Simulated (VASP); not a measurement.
# BiBrO (Pmmn) in VASP: single point with PBEsol

Aim: the single point of BiBrO with PBEsol.

Program: VASP 6.6.1. These are calculated values, not measurements. Logs are shortened: lines on timing, memory, paths and dates and some standing lists are left out, and cuts for length are marked.

## Step 1: The cell of the first run

The structure is orthorhombic, space group Pmmn (No. 59). Conventional cell: a = 3.319 Å, b = 3.905 Å, c = 8.588 Å, α = 90.00°, β = 90.00°, γ = 90.00°. Within 2.8 Å of Bi (site symmetry mm2) lie 4 O at 2.11 to 2.34 Å. Br (site symmetry mm2) has 4 Bi at 3.02 Å and 8 Br at 3.32 to 3.91 Å and 4 O at 3.34 to 3.49 Å within 4.0 Å. O (site symmetry mm2) has 4 Bi at 2.11 to 2.34 Å and 4 O at 2.56 Å within 2.8 Å.

## Step 2: Single point, PBEsol (normal strain along x -0.1500, normal strain along z +0.0350)

File INCAR:

```
PREC     = Accurate       # precision mode
ENCUT    = 520            # plane-wave cutoff, eV
EDIFF    = 1E-7           # SCF threshold, eV
ISMEAR   = 0              # smearing method
SIGMA    = 0.05           # smearing width, eV
LREAL    = False          # projectors in reciprocal space
LASPH    = True           # aspherical terms in the spheres
NELM     = 100            # most SCF steps
ALGO     = Normal         # electronic algorithm
ISIF     = 2              # what is computed and relaxed
LWAVE    = False          # write WAVECAR
LCHARG   = False          # write CHGCAR
GGA      = PS             # functional
NBANDS   = 37             # bands
```

File KPOINTS:

```
regular mesh
0
Gamma
  8 8 4
```

File POSCAR:

```
BiBrO
1.0
    3.3194919983      0.0000000000      0.0000000000
    0.0000000000      3.9052847039      0.0000000000
    0.0000000000      0.0000000000      8.5880787771
Bi Br O
2 2 2
Direct
    0.0000000000      0.5000000000      0.1511111843
    0.5000000000      0.0000000000      0.8488888157
    0.0000000000      0.5000000000      0.6626818267
    0.5000000000      0.0000000000      0.3373181733
    0.0000000000      0.0000000000      0.0000000000
    0.5000000000      0.5000000000      0.0000000000
```

Potentials or basis: VASP PAW PBE potentials, release 64 (Bi_d, Br, O).

Command:

```
> cat potpaw_PBE.64/Bi_d/POTCAR potpaw_PBE.64/Br/POTCAR potpaw_PBE.64/O/POTCAR > POTCAR
> mpirun -np 1 vasp_std > vasp.out
```

OUTCAR:

```text
PREC = Accurate
   ENCUT = 520
   EDIFF = 1E-7
   ISMEAR = 0
   LREAL = False
   LASPH = True
   NELM = 100
   ISIF = 2
   GGA = PS

 ion  position               nearest neighbor table
   1  0.000  0.500  0.151-   6 2.11   6 2.11   5 2.34   5 2.34   4 3.02   4 3.02   4 3.02   4 3.02
                             2 3.65   2 3.65   2 3.65   2 3.65
   2  0.500  0.000  0.849-   5 2.11   5 2.11   6 2.34   6 2.34   3 3.02   3 3.02   3 3.02   3 3.02
                             1 3.65   1 3.65   1 3.65   1 3.65
   3  0.000  0.500  0.663-   2 3.02   2 3.02   2 3.02   2 3.02
   4  0.500  0.000  0.337-   1 3.02   1 3.02   1 3.02   1 3.02
   5  0.000  0.000  0.000-   2 2.11   2 2.11   1 2.34   1 2.34
   6  0.500  0.500  0.000-   1 2.11   1 2.11   2 2.34   2 2.34

  LATTYP: Found a simple orthorhombic cell.
 ALAT       =     3.3194919983
 B/A-ratio  =     1.1764705882
 C/A-ratio  =     2.5871665850

  Lattice vectors:

 A1 = (   3.3194919983,   0.0000000000,   0.0000000000)
 A2 = (   0.0000000000,   3.9052847039,   0.0000000000)
 A3 = (   0.0000000000,   0.0000000000,   8.5880787771)

Analysis of symmetry for initial positions (statically):
=====================================================================
 Subroutine PRICEL returns:
 Original cell was already a primitive cell.

 Routine SETGRP: Setting up the symmetry group for a
 simple orthorhombic supercell.

 Subroutine GETGRP returns: Found  8 space group operations
 (whereof  4 operations were pure point group operations)
 out of a pool of  8 trial point group operations.

The static configuration has the point symmetry C_2v.
 The point group associated with its full space group is D_2h.

Analysis of symmetry for dynamics (positions and initial velocities):
=====================================================================
 Subroutine PRICEL returns:
 Original cell was already a primitive cell.

 Routine SETGRP: Setting up the symmetry group for a
 simple orthorhombic supercell.

 Subroutine GETGRP returns: Found  8 space group operations
 (whereof  4 operations were pure point group operations)
 out of a pool of  8 trial point group operations.

The dynamic configuration has the point symmetry C_2v.
 The point group associated with its full space group is D_2h.

 Subroutine INISYM returns: Found  8 space group operations
 (whereof  4 operations are pure point group operations),
 and found     1 'primitive' translations

----------------------------------------------------------------------------------------

                                     Primitive cell

  volume of cell :     111.3321

  direct lattice vectors                    reciprocal lattice vectors
     3.319491998  0.000000000  0.000000000     0.301250914  0.000000000  0.000000000
     0.000000000  3.905284704  0.000000000     0.000000000  0.256063277  0.000000000
     0.000000000  0.000000000  8.588078777     0.000000000  0.000000000  0.116440478

  length of vectors
     3.319491998  3.905284704  8.588078777     0.301250914  0.256063277  0.116440478

  position of ions in fractional coordinates (direct lattice)
     0.000000000  0.500000000  0.151111184
     0.500000000  0.000000000  0.848888816
     0.000000000  0.500000000  0.662681827
     0.500000000  0.000000000  0.337318173
     0.000000000  0.000000000  0.000000000
     0.500000000  0.500000000  0.000000000

  ion indices of the primitive-cell ions
   primitive index   ion index
                 1           1
                 2           2
                 3           3
                 4           4
                 5           5
                 6           6

----------------------------------------------------------------------------------------

 KPOINTS: regular mesh

Automatic generation of k-mesh.
 Grid dimensions read from file:
 generate k-points for:    8    8    4

 Generating k-lattice:

  Cartesian coordinates                     Fractional coordinates (reciprocal lattice)
     0.037656364  0.000000000  0.000000000     0.125000000  0.000000000  0.000000000
     0.000000000  0.032007910  0.000000000     0.000000000  0.125000000  0.000000000
     0.000000000  0.000000000  0.029110120     0.000000000  0.000000000  0.250000000

  Length of vectors
     0.037656364  0.032007910  0.029110120

  Shift w.r.t. Gamma in fractional coordinates (k-lattice)
     0.000000000  0.000000000  0.000000000

 Subroutine IBZKPT returns following result:
 ===========================================

 Found     75 irreducible k-points:

 Following reciprocal coordinates:
            Coordinates               Weight
  0.000000  0.000000  0.000000      1.000000
  0.125000  0.000000  0.000000      2.000000
  0.250000  0.000000  0.000000      2.000000
  0.375000  0.000000  0.000000      2.000000
  0.500000  0.000000  0.000000      1.000000
  0.000000  0.125000  0.000000      2.000000
[... 16 lines left out ...]
  0.250000  0.500000  0.000000      2.000000
  0.375000  0.500000  0.000000      2.000000
 [... further k-points ...]
   k-points           NKPTS =     75   k-points in BZ     NKDIM =     75   number of bands    NBANDS=     37
   number of dos      NEDOS =    301   number of ions     NIONS =      6
   total plane-waves  NPLWV =  53760
   dimension x,y,z NGX =    28 NGY =   30 NGZ =   64
   dimension x,y,z NGXF=    56 NGYF=   60 NGZF=  128
   ions per type =               2   2   2
   NGX,Y,Z   is equivalent  to a cutoff of  14.02, 12.77, 12.39 a.u.
   NGXF,Y,Z  is equivalent  to a cutoff of  28.05, 25.54, 24.78 a.u.
 SYSTEM =  unknown system
   PREC   = accura    normal or accurate (medium, high low for compatibility)
   ISTART =      0    job   : 0-new  1-cont  2-samecut
   ICHARG =      2    charge: 1-file 2-atom 10-const
   ISPIN  =      1    spin polarized calculation?
   LNONCOLLINEAR =      F non collinear calculations
   LSORBIT =      F    spin-orbit coupling
   LASPH  =      T    aspherical Exc in radial PAW
   ENCUT  =  520.0 eV  38.22 Ry    6.18 a.u.   6.17  7.26 15.97*2*pi/ulx,y,z
   NELM   =    100;   NELMIN=  2; NELMDL= -5     # of ELM steps
   EDIFF  = 0.1E-06   stopping-criterion for ELM
   LREAL  =      F    real-space projection
   EDIFFG = 0.1E-05   stopping-criterion for IOM
   NSW    =      0    number of steps for IOM
   IBRION =     -1    ionic relax: 0-MD 1-quasi-New 2-CG
   NFREE  =      0    steps in history (QN), initial steepest desc. (CG)
   ISIF   =      2    stress and relaxation
   ISYM   =      2    0-nonsym 1-usesym 2-fastsym
   POTIM  = 0.5000    time-step for ionic-motion
   TEBEG  =    0.0;   TEEND  =   0.0 temperature during run
   PSTRESS=    0.0 pullay stress
   NELECT =      56.0000    total number of electrons
   NUPDOWN=      -1.0000    fix difference up-down
   EMIN   =  10.00;   EMAX   =-10.00  energy-range for DOS
   EFERMI =   0.00;   METHOD = LEGACY
   ISMEAR =     0;   SIGMA  =   0.05  broadening in eV -4-tet -1-fermi 0-gaus
   EFERMI_NEDOS =   21; number of points for ismear=-14 and -15
   IALGO  =     38    algorithm
   IMIX   =      4    mixing-type and parameters
     AMIX     =   0.40;   BMIX     =  1.00
     AMIX_MAG =   1.60;   BMIX_MAG =  1.00
  volume/ion in A,a.u.               =      18.56       125.22
  Fermi-wavevector in a.u.,A,eV,Ry     =   1.301959  2.460346 23.063207  1.695098
  Thomas-Fermi vector in A             =   2.433059
   LORBIT       =      0    0 simple, 1 ext, 2 COOP (PROOUT), +10 PAW based schemes
   GGA     = PS    functional components
   LHFCALC =     F    Hartree Fock is set to
   AEXX    =    0.0000 exact exchange contribution
   IVDW    =     0    specifies the selected vdW correction
   LEPSILON=     F    determine dielectric tensor
   LRPA    =     F    only Hartree local field effects (RPA)
 non-spin polarized calculation
 Gauss-broadening in eV      SIGMA  =   0.05
  energy-cutoff  :      520.00
  volume of cell :      111.33
 maximum number of plane-waves:      3025
 NGX is ok and might be reduce to    28
   NGX = 13   NGY = 15   NGZ = 31

 number of electron      55.9999992 magnetization

 Free energy of the ion-electron system (eV)
  ---------------------------------------------------
  ext. energy  EPLUGINS =         0.00000000
  ---------------------------------------------------
  free energy    TOTEN  =       -28.18405727 eV

  energy without entropy =      -28.18405727  energy(sigma->0) =      -28.18405727

 E-fermi :   6.1510     XC(G=0): -10.7014

 val. band max:        5.8421283274   @ k =   0.0000   0.3750   0.2500
 cond. band min:       8.3951333175   @ k =   0.0000   0.0000   0.5000
 fundamental gap:      2.5530049902
 Fermi energy:         6.1509669840

 k-point     1 :       0.0000    0.0000    0.0000
  band No.  band energies     occupation
      1     -16.9684      2.00000
      2     -16.7021      2.00000
      3     -16.4649      2.00000
      4     -16.4551      2.00000
      5     -16.4294      2.00000
      6     -16.3750      2.00000
[... 29 lines left out ...]
     36      13.4606      0.00000
     37      13.9678      0.00000

 k-point     2 :       0.1250    0.0000    0.0000
  band No.  band energies     occupation
      1     -16.9523      2.00000
      2     -16.6741      2.00000
      3     -16.4785      2.00000
      4     -16.4636      2.00000
      5     -16.4520      2.00000
      6     -16.4156      2.00000
[... 29 lines left out ...]
     36      14.3668      0.00000
     37      14.3791      0.00000

 k-point     3 :       0.2500    0.0000    0.0000
  band No.  band energies     occupation
      1     -16.9438      2.00000
      2     -16.7437      2.00000
      3     -16.4914      2.00000
      4     -16.4854      2.00000
      5     -16.4508      2.00000
      6     -16.4238      2.00000
[... 29 lines left out ...]
     36      15.2920      0.00000
     37      15.3757      0.00000

 k-point     4 :       0.3750    0.0000    0.0000
  band No.  band energies     occupation
      1     -16.9692      2.00000
      2     -16.8919      2.00000
      3     -16.4645      2.00000
      4     -16.4640      2.00000
      5     -16.4576      2.00000
      6     -16.4450      2.00000
[... 29 lines left out ...]
     36      14.4524      0.00000
     37      14.4736      0.00000
[... 683 lines left out ...]
      1     -16.8586      2.00000
      2     -16.8586      2.00000
      3     -16.4938      2.00000
      4     -16.4938      2.00000
      5     -16.4325      2.00000
      6     -16.4325      2.00000
[... 29 lines left out ...]
     36      14.2180      0.00000
     37      15.5038      0.00000

 k-point    23 :       0.2500    0.5000    0.0000
  band No.  band energies     occupation
      1     -16.8971      2.00000
      2     -16.8971      2.00000
      3     -16.4509      2.00000
      4     -16.4509      2.00000
      5     -16.4429      2.00000
      6     -16.4429      2.00000
[... 29 lines left out ...]
     36      14.1347      0.00000
     37      16.6902      0.00000

 k-point    24 :       0.3750    0.5000    0.0000
  band No.  band energies     occupation
      1     -16.9717      2.00000
      2     -16.9717      2.00000
      3     -16.4768      2.00000
      4     -16.4768      2.00000
      5     -16.3881      2.00000
      6     -16.3881      2.00000
[... 29 lines left out ...]
     36      14.5376      0.00000
     37      16.6251      0.00000

 [... further k-points ...]
[... 5 lines left out ...]
  --------------------------------------------------------------------------------------
  -------------------------------------------------------------------------------------
  Total       22.9087510      8.8937323      8.2150313      0.0000000      0.0000000      0.0000000
  in kB      329.6792765    127.9894847    118.2223150      0.0000000      0.0000000      0.0000000
  external PRESSURE =     191.9636921 kB  Pullay stress =       0.0000000 kB

 VOLUME and BASIS-vectors are now :
 -----------------------------------------------------------------------------
  energy-cutoff  :      520.00
  volume of cell :      111.33
      direct lattice vectors                 reciprocal lattice vectors
     3.319491998  0.000000000  0.000000000     0.301250914  0.000000000  0.000000000
     0.000000000  3.905284704  0.000000000     0.000000000  0.256063277  0.000000000
     0.000000000  0.000000000  8.588078777     0.000000000  0.000000000  0.116440478

 POSITION                                       TOTAL-FORCE (eV/Angst)
 -----------------------------------------------------------------------------------
      0.00000      1.95264      1.29775         0.000000      0.000000      1.790510
      1.65975      0.00000      7.29032         0.000000      0.000000     -1.790510
      0.00000      1.95264      5.69116         0.000000      0.000000     -0.508238
      1.65975      0.00000      2.89692         0.000000      0.000000      0.508238
      0.00000      0.00000      0.00000         0.000000      0.000000      1.880302
      1.65975      1.95264      0.00000         0.000000      0.000000     -1.880302
 -----------------------------------------------------------------------------------
    total drift:                                0.000000      0.000000      0.000000

  FREE ENERGIE OF THE ION-ELECTRON SYSTEM (eV)
  ---------------------------------------------------
  free  energy   TOTEN  =       -28.1840572730 eV

  energy  without entropy=      -28.1840572730  energy(sigma->0) =      -28.18405727
```

Run time: 4.4 min. Hardware: 1 thread of Intel Xeon Platinum 8488C (Sapphire Rapids), shared host; peak memory 0.4 GiB.

What came out:

```
Free energy            : -28.1841 eV
Pressure               : 19.2 GPa
Largest force          : 1.880 eV/Å
Band gap on the k mesh : 2.55 eV, indirect (least direct gap 2.75 eV)
```

Forces in eV/Å, atoms in the order of the input:
```
Bi   0.000  0.000  1.791
Bi   0.000  0.000 -1.791
Br   0.000  0.000 -0.508
Br   0.000  0.000  0.508
O    0.000  0.000  1.880
O    0.000  0.000 -1.880
```

Caveat: the cell differs from its parent crystal (normal strain along x -0.1500, normal strain along z +0.0350); the PAW data sets were made with another functional, which shifts forces and pressure a little; spin-orbit coupling is left out, which moves the levels of the heavy elements.
